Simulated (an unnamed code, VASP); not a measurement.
## BeTe: VASP beside the unnamed code

Wanted: the spread between two codes on one cell, functional and k mesh. The cell is taken from a series of runs on this material, whose earlier steps may have relaxed, scaled, displaced or heated it; both programs get it as it stands.

Method: plane waves, with VASP 6.6.1 beside it; r2SCAN, in the unnamed code.

### Step 1. Starting point

Symmetry: F-43m, No. 216, cubic system. Conventional cell: a = 5.540 Å, b = 5.540 Å, c = 5.540 Å, α = 90.00°, β = 90.00°, γ = 90.00°. Nearest to Be lie 4 Te at 2.40 Å. Te has 4 Be at 2.40 Å nearest. Farther neighbours and most contacts between anions are not listed.

### Step 2. The unnamed code: relaxation of cell and atoms, r2SCAN

The unnamed code runs on its default PAW (the set named soft_2) files.

The relaxed volume is the usual yardstick between codes: in a stiff, nearly cubic crystal its relative difference is about their pressure difference at one cell divided by the bulk modulus.

input.yaml reads:

```yaml
crystal:
  lattice:
    - [0.0, 2.77, 2.77]
    - [2.77, 0.0, 2.77]
    - [2.77, 2.77, 0.0]
  atoms:
    - { symbol: Be, position: [0.0, 0.0, 0.0] }
    - { symbol: Te, position: [0.25, 0.25, 0.25] }
kpoints:
  mp_grid: { grid: [8, 8, 8] }
hamiltonian:
  xc: r2scan
scf:
  occupations: { method: gaussian, width: 0.02 }
output:
  forces: true
  stress: true
  eigenvalues: true
relax:
  adjacent_minimum: "off"
  f_tol: 0.005
  max_steps: 60
  cell: { stress_tol: 0.03 }
```

Run with:

```console
dft run input.yaml --threads 4 --pin off --max-ram 8192MiB --backend cpu --events-out ev --progress --plain --runs-dir out
```

Numbers of over 12 decimals in the logs are rounded to 6 here.

Output:

```text
Engine: dft, aarch64-unknown-linux-gnu
Pseudopotentials: kind: paw
Pseudopotential: Be, paw, valence charge 2, recommended cutoff 500 eV (meta_gga), Be.paw
Pseudopotential: Te, paw, valence charge 16, recommended cutoff 500 eV (meta_gga), Te.paw
Functional definition: r2SCAN
  parameter k0 = 0.174
  parameter k1 = 0.065
  parameter a1 = 4.9479
  exchange = r2scan_x(k0 = k0, k1 = k1, a1 = a1)
  correlation = r2scan_c
Crystal: 2 atoms, lattice volume = 42.508 Å³
Basis set: ecut = 500 eV, 1067 PW (Γ), exchange–correlation on 120×120×120 points (64 copies of the dense FFT grid, shifted against one another)
Bands: 13, of which v1, the nominal top of the filled ones, is band 9 counted from 1 (8 counted from 0)
Symmetry: 24 space group operations
Space group: F-43m (ITA 216), of the structure as read, at distance tolerance 3.5e-5 Å
k-points: 29 of 512 (time reversal used)
Non-local potential: Be, projectors of the file, l = 0: 2, l = 1: 2, l = 2: 1
Non-local potential: Te, projectors of the file, l = 0: 2, l = 1: 2, l = 2: 2, l = 3: 2
PAW form: soft (Blöchl's): semilocal exchange-correlation on the pseudo side does not see the compensation charge
PAW frozen core: Be, regenerated for the run's functional (the file was generated under x = pbe(κ = 0.804, μ = 0.219515), c = pbe(β = 0.066725))
PAW frozen core: Te, regenerated for the run's functional (the file was generated under x = pbe(κ = 0.804, μ = 0.219515), c = pbe(β = 0.066725))
PAW one-centre angular grid: Be, 302 points (default); XC on 255 of its mesh's 2635 points in the sphere
PAW one-centre angular grid: Te, 590 points (default); XC on 160 Gauss nodes
Initial density: superposition of atomic densities (neutral atoms: chi_scale 0, normalization atom), corrected by the library's trained network
Initial wavefunctions: pseudopotential atomic-orbital guess
Functional: x = r2scan, c = r2scan; τ floored in thin density (d = 2e-4 eV/Å³)
SCF iter   1: F=—  HF=-7089.018967 eV  |F-HF|=—  |Δ(HF+E_count)|=         —  Δρ=3.66e-3  dr2=8.71e-3  dr2_τ=1.97e-2  ethr=1.77e-3  ⟨swp⟩=6.3  Hψ=2432  notcnv=0
preconditioner: auto → none  [insulator: Δε(μ)=2.160 eV  Ē_g=11.278 eV  σ=0.020 eV  W_gap=1.00  n_scr=14 (ndim 8)  ℏωp=16.1 eV  f_vac=0.008  D(μ)=0.00/eV (n_scr^D=0)  ε∞_Penn≈3.0]
SCF iter   2: F=—  HF=-7089.054348 eV  |F-HF|=—  |Δ(HF+E_count)|=   3.54e-2  Δρ=1.75e-3  dr2=9.56e-4  dr2_τ=2.93e-5  ethr=4.84e-5  ⟨swp⟩=3.0  Hψ=953  notcnv=0
SCF iter   3: F=—  HF=-7089.054913 eV  |F-HF|=—  |Δ(HF+E_count)|=   5.65e-4  Δρ=5.88e-4  dr2=9.33e-5  dr2_τ=2.88e-6  ethr=5.31e-6  ⟨swp⟩=2.2  Hψ=733  notcnv=0
SCF iter   4: F=—  HF=-7089.054968 eV  |F-HF|=—  |Δ(HF+E_count)|=   5.42e-5  Δρ=1.34e-4  dr2=3.94e-6  dr2_τ=1.04e-7  ethr=5.18e-7  ⟨swp⟩=2.0  Hψ=493  notcnv=0
SCF iter   5: F=—  HF=-7089.054970 eV  |F-HF|=—  |Δ(HF+E_count)|=   2.71e-6  Δρ=2.54e-5  dr2=1.37e-7  dr2_τ=3.52e-9  ethr=2.19e-8  ⟨swp⟩=2.0  Hψ=471  notcnv=0
SCF iter   6: F=-7089.054971 eV  HF=-7089.054971 eV  |F-HF|=4.42e-9  |Δ(HF+E_count)|=   2.96e-7  Δρ=3.11e-6  dr2=3.40e-9  dr2_τ=4.16e-11  ethr=5.56e-10  ⟨swp⟩=6.3  Hψ=1694  notcnv=0
SCF 1 converged in 6 iterations: F = -7089.054971 eV  dr2 = 3.40e-9
  greatest PAW one-centre occupation: 0.997 electrons in one spin orbital (limit 2), on the Te atom at site 1 (counted from 0), in its partial waves of l = 2
relax step   1: F+E_penalty+E_count = -7089.05497058 eV  Δ(F+E_penalty+E_count) = +0.000e0 eV  max|allowed force component| = 1.087e-16 eV/Å  Δτ_max = 0.0000 Å  P = +4.214 GPa  Ω = 42.508 Å³  (6 SCF iters, dr2 threshold 1.00e-7 eV, accepted)
[...]
relax step   2: F+E_penalty+E_count = -7089.08512057 eV  Δ(F+E_penalty+E_count) = -3.015e-2 eV  max|allowed force component| = 6.072e-17 eV/Å  Δτ_max = 0.0000 Å  P = -1.234 GPa  Ω = 46.252 Å³  energy of the carried Pulay correction = -3.361e-4 eV  (5 SCF iters, dr2 threshold 2.00e-7 eV, accepted)
[...]
relax step   3: F+E_penalty+E_count = -7089.08905545 eV  Δ(F+E_penalty+E_count) = -3.935e-3 eV  max|allowed force component| = 3.412e-17 eV/Å  Δτ_max = 0.0000 Å  P = -0.114 GPa  Ω = 45.347 Å³  energy of the carried Pulay correction = -2.575e-4 eV  (5 SCF iters, dr2 threshold 2.00e-7 eV, accepted)
[...]
relax step   4: F+E_penalty+E_count = -7089.08909448 eV  Δ(F+E_penalty+E_count) = -3.903e-5 eV  max|allowed force component| = 4.048e-17 eV/Å  Δτ_max = 0.0000 Å  P = +0.004 GPa  Ω = 45.257 Å³  energy of the carried Pulay correction = -2.496e-4 eV  (4 SCF iters, dr2 threshold 3.25e-8 eV, accepted)
[...]
relax step   5: F+E_penalty+E_count = -7089.08939365 eV  Δ(F+E_penalty+E_count) = -2.992e-4 eV  max|allowed force component| = 3.585e-17 eV/Å  Δτ_max = 0.0000 Å  P = +0.008 GPa  Ω = 45.257 Å³  stress off target by 8.40e-3 GPa  SCF on the basis re-selected at this cell (its energy is not comparable with the rows above)  (5 SCF iters)
basis re-selected at this cell: Δ(F+E_penalty+E_count) = -2.992e-4 eV, ΔP = +0.005 GPa vs the last step (what re-selecting the basis moved, of the pressure what is left beyond the Pulay correction that the steps carried, after the strain that the cell walked since its last selection, with what the two solves' SCF thresholds leave and, on support functions, any second-order correction that the steps lacked; it is no m [...]
SCF converged after 5 iterations
Free energy (F): -7089.089394 eV
Harris-Foulkes:  -7089.089394 eV  (|F-HF|=1.64e-11)
Internal energy: -7089.089394 eV  (E = F + TS)
E sigma→0 (E₀):  -7089.089394 eV
Fermi energy:    8.256418 eV
--- Per-component energies (eV) ---
  E_band       = -282.867049
  E_kinetic    = 199.216596
  E_local      = -1380.786761  (includes V_loc(G=0)·N_el)
  E_nonlocal   = -305.557462
  E_hartree    = 861.937771
  E_xc         = -133.476091
  E_vxc        = -132.913452  (∫ρ·V_xc dr)
  E_paw        = -4748.186510  (= ΣΔE_a)
  E_vpaw       = -394.260789  (= ΣTr[D̂ρ^β])
  E_aug_tail   = -0.000034  (compensation charges beyond the density's cutoff)
  E_vtau       = 7.559209  (kinetic-family band-sum trace: ∫τ·v_τ [+ j·A + Jᵃ·Aᵃ] dr)
  E_ewald      = -1582.509731
  E_core_change = 0.272828  (= ΣΔE_core)
  E_smearing   = -0.000000  (= −TS)
  E_closure    = 0.000000  (closes the sum)
  Σ components = -7089.089394   (vs F -7089.089394, Δ=0.00e0)
--- Forces (eV/Å), atoms counted from 1 ---
  atom   1  Be     0.00000000    -0.00000000    -0.00000000
  atom   2  Te    -0.00000000    -0.00000000    -0.00000000
  max |Σ_I F_I| component: 8.56e-17 eV/Å
--- Stress (GPa, compression-positive) ---
        0.008403      -0.000000      -0.000000
       -0.000000       0.008403       0.000000
       -0.000000       0.000000       0.008403
  P = ⅓ Tr σ = 0.0084 GPa (0.084 kbar)
--- Band table (eV; the first three rows and the last of 29) ---
  k-point 0: bands = [... 5 lower, -5.6295, 7.0689, 7.0689, 7.0689, 11.1091, 11.1091, 11.1091, 11.4602]
  k-point 1: bands = [... 5 lower, -5.4752, 5.7593, 6.8357, 6.8357, 11.0827, 11.4602, 11.4602, 12.6993]
  k-point 2: bands = [... 5 lower, -5.0493, 3.7015, 6.3926, 6.3926, 10.8410, 12.0079, 12.0079, 14.7111]
  k-point 28: bands = [... 5 lower, -3.6694, 2.3344, 3.3231, 3.8348, 12.7498, 13.1756, 13.2651, 13.6827]
--- Relaxed structure (4 steps of the walk, 4 accepted, 1 SCFs on fresh bases) ---
  F+E_penalty+E_count = -7089.08939365 eV   max|allowed force component| = 3.585e-17 eV/Å   (the final SCF, on the basis selected at the relaxed cell)
  cell:  # Å, volume = 45.2571 Å³
    - [0, 2.828473, 2.828473]
    - [2.828473, 0, 2.828473]
    - [2.828473, 2.828473, 0]
  atoms:
    - { symbol: Be, position: [0, 0, 0] }
    - { symbol: Te, position: [0.25, 0.25, 0.25] }
```

Run time: 10 s. Hardware: 4 threads of Arm Neoverse N1, shared host; peak memory 0.46 GiB.

Reading the cycles: dr2 is the Hartree energy of the density residual (eV), the measure of convergence; HF is the Harris–Foulkes estimate of the energy, which meets the free energy F at convergence.

### Step 3. VASP: relaxation of cell and atoms, r2SCAN

The same cell, functional, mesh and smearing now go to VASP, with its own data sets.

Lines of VASP's logs that name or quote its potential files are left out.

INCAR reads:

```
SYSTEM = BeTe
PREC     = Accurate       ! precision mode
ENCUT    = 600            ! plane-wave cutoff, eV
EDIFF    = 1E-6           ! SCF threshold, eV
ISMEAR   = 0              ! smearing method
SIGMA    = 0.02           ! smearing width, eV
LREAL    = .FALSE.        ! projectors in reciprocal space
LASPH    = .TRUE.         ! aspherical terms in the spheres
NELM     = 80             ! most SCF steps
ALGO     = Normal         ! electronic algorithm
ISIF     = 3              ! what is computed and relaxed
LWAVE    = .FALSE.        ! write WAVECAR
LCHARG   = .FALSE.        ! write CHGCAR
METAGGA  = R2SCAN         ! meta-GGA
LMIXTAU  = .TRUE.       
IBRION   = 2              ! ionic algorithm
NSW      = 80             ! ionic steps
EDIFFG   = -0.005         ! ionic threshold
```

POSCAR reads:

```
BeTe
1.0
    0.0000000000      2.7700000000      2.7700000000
    2.7700000000      0.0000000000      2.7700000000
    2.7700000000      2.7700000000      0.0000000000
Be Te
1 1
Direct
    0.0000000000      0.0000000000      0.0000000000
    0.2500000000      0.2500000000      0.2500000000
```

KPOINTS reads:

```
regular mesh
0
G
  8 8 8
  0 0 0
```

The projector-augmented-wave data sets are Be and Te (PBE family, release 64).

Run with:

```console
mpirun -np 1 vasp_std > vasp.out
```

Output:

```text
[banner, memory and clock lines left out]
POSCAR found type information on POSCAR BeTe
 POSCAR found :  2 types and       2 ions
|                                                                             |
|                                                                             |
|     You enforced a specific xc type in the INCAR file but a different       |
|     [... a line on the potential file left out ...]
|     I HOPE YOU KNOW WHAT YOU ARE DOING!                                     |
|                                                                             |

 LDA part: xc-table for (None), standard interpolation
 POSCAR, INCAR and KPOINTS ok, starting setup
 FFT: planning ... GRIDC
 FFT: planning ... GRID_SOFT
 FFT: planning ... GRID
 WAVECAR not read
 entering main loop
N       E                     dE             d eps       ncg     rms          rms(c)
DAV:   1    -0.644931970233E+00   -0.64493E+00   -0.38048E+03   464   0.923E+02
DAV:   2    -0.309313071661E+02   -0.30286E+02   -0.29203E+02   640   0.111E+02
DAV:   3    -0.317609051757E+02   -0.82960E+00   -0.82960E+00   560   0.238E+01
DAV:   4    -0.317656698316E+02   -0.47647E-02   -0.47647E-02   736   0.206E+00
DAV:   5    -0.317656771877E+02   -0.73561E-05   -0.73560E-05   632   0.687E-02    0.502E+00
DAV:   6    -0.306091230398E+02    0.11566E+01   -0.27624E-01   480   0.418E+00    0.364E+00
DAV:   7    -0.308661362695E+02   -0.25701E+00   -0.37811E-01   536   0.461E+00    0.258E-01
DAV:   8    -0.305873777506E+02    0.27876E+00   -0.19685E-01   464   0.381E+00    0.746E-01
DAV:   9    -0.306120542120E+02   -0.24676E-01   -0.31608E-03   704   0.571E-01    0.465E-01
DAV:  10    -0.306233437528E+02   -0.11290E-01   -0.29223E-03   488   0.586E-01    0.481E-01
DAV:  11    -0.306460030781E+02   -0.22659E-01   -0.53277E-03   464   0.816E-01    0.151E-01
DAV:  12    -0.306467483530E+02   -0.74527E-03   -0.39272E-04   712   0.233E-01    0.133E-01
DAV:  13    -0.306468353552E+02   -0.87002E-04   -0.14125E-05   480   0.417E-02    0.831E-02
DAV:  14    -0.306472926102E+02   -0.45726E-03   -0.23262E-04   464   0.187E-01    0.117E-02
DAV:  15    -0.306472937634E+02   -0.11532E-05   -0.28340E-06   696   0.200E-02    0.111E-02
DAV:  16    -0.306472897906E+02    0.39728E-05   -0.85801E-07   480   0.111E-02    0.103E-02
DAV:  17    -0.306472955129E+02   -0.57223E-05   -0.26657E-06   464   0.189E-02    0.533E-03
DAV:  18    -0.306472960716E+02   -0.55871E-06   -0.26790E-07   232   0.489E-03
   1 F= -.30647296E+02 E0= -.30647296E+02  d E =-.306473E+02
       N       E                     dE             d eps       ncg     rms          rms(c)
DAV:   1    -0.307697832941E+02   -0.12249E+00   -0.26109E+00   480   0.854E+00    0.212E+00
DAV:   2    -0.306967290187E+02    0.73054E-01   -0.22122E-01   520   0.305E+00    0.116E+00
DAV:   3    -0.306813935331E+02    0.15335E-01   -0.80640E-02   472   0.178E+00    0.410E-01
DAV:   4    -0.306828376929E+02   -0.14442E-02   -0.27853E-03   600   0.532E-01    0.443E-01
DAV:   5    -0.306805612931E+02    0.22764E-02   -0.16135E-03   472   0.468E-01    0.889E-02
DAV:   6    -0.306811718822E+02   -0.61059E-03   -0.28191E-03   464   0.687E-01    0.596E-02
DAV:   7    -0.306822703491E+02   -0.10985E-02   -0.79702E-04   480   0.316E-01    0.717E-02
DAV:   8    -0.306823598057E+02   -0.89457E-04   -0.86910E-05   480   0.122E-01    0.417E-02
DAV:   9    -0.306823579545E+02    0.18512E-05   -0.16724E-05   464   0.605E-02    0.734E-03
DAV:  10    -0.306823628879E+02   -0.49334E-05   -0.11191E-06   528   0.131E-02    0.485E-03
DAV:  11    -0.306823621983E+02    0.68956E-06   -0.22699E-07   248   0.603E-03
   2 F= -.30682362E+02 E0= -.30682362E+02  d E =-.350661E-01
       N       E                     dE             d eps       ncg     rms          rms(c)
DAV:   1    -0.306898700033E+02   -0.75071E-02   -0.13400E-01   496   0.198E+00    0.534E-01
DAV:   2    -0.306860593999E+02    0.38106E-02   -0.10809E-02   512   0.665E-01    0.297E-01
DAV:   3    -0.306852159980E+02    0.84340E-03   -0.41037E-03   472   0.394E-01    0.142E-01
DAV:   4    -0.306852831367E+02   -0.67139E-04   -0.11355E-04   600   0.110E-01    0.140E-01
DAV:   5    -0.306851033878E+02    0.17975E-03   -0.18886E-04   464   0.160E-01    0.324E-02
DAV:   6    -0.306851996840E+02   -0.96296E-04   -0.23224E-04   464   0.215E-01    0.146E-02
DAV:   7    -0.306852760245E+02   -0.76340E-04   -0.56821E-05   464   0.892E-02    0.155E-02
DAV:   8    -0.306852690731E+02    0.69514E-05   -0.77732E-06   480   0.304E-02    0.941E-03
DAV:   9    -0.306852790835E+02   -0.10010E-04   -0.66685E-06   464   0.337E-02    0.196E-03
DAV:  10    -0.306852781496E+02    0.93391E-06   -0.29894E-07   232   0.714E-03
   3 F= -.30685278E+02 E0= -.30685278E+02  d E =-.379821E-01
[... lines that VASP prints between these steps are left out, but for these:]
 reached required accuracy - stopping structural energy minimisation
```

Hardware: 1 MPI rank of an x86-64 processor (model not recorded), shared host.

[end of part 1 of 2]

[Lines on the potential files, build, host, timing and source positions are cut from VASP's logs without a mark.]

[Logs are printed without paths, hosts, clocks, repeated set-up lines and the standing remarks that a program may print on its own settings, such as how far it seeks lower states.]

[Hosts, paths, dates, database ids (printed as entryN), source tags and the programs' standing remarks are cut or masked in the printed files.]

[VASP runs that did not converge can be left out without a line of their own.]
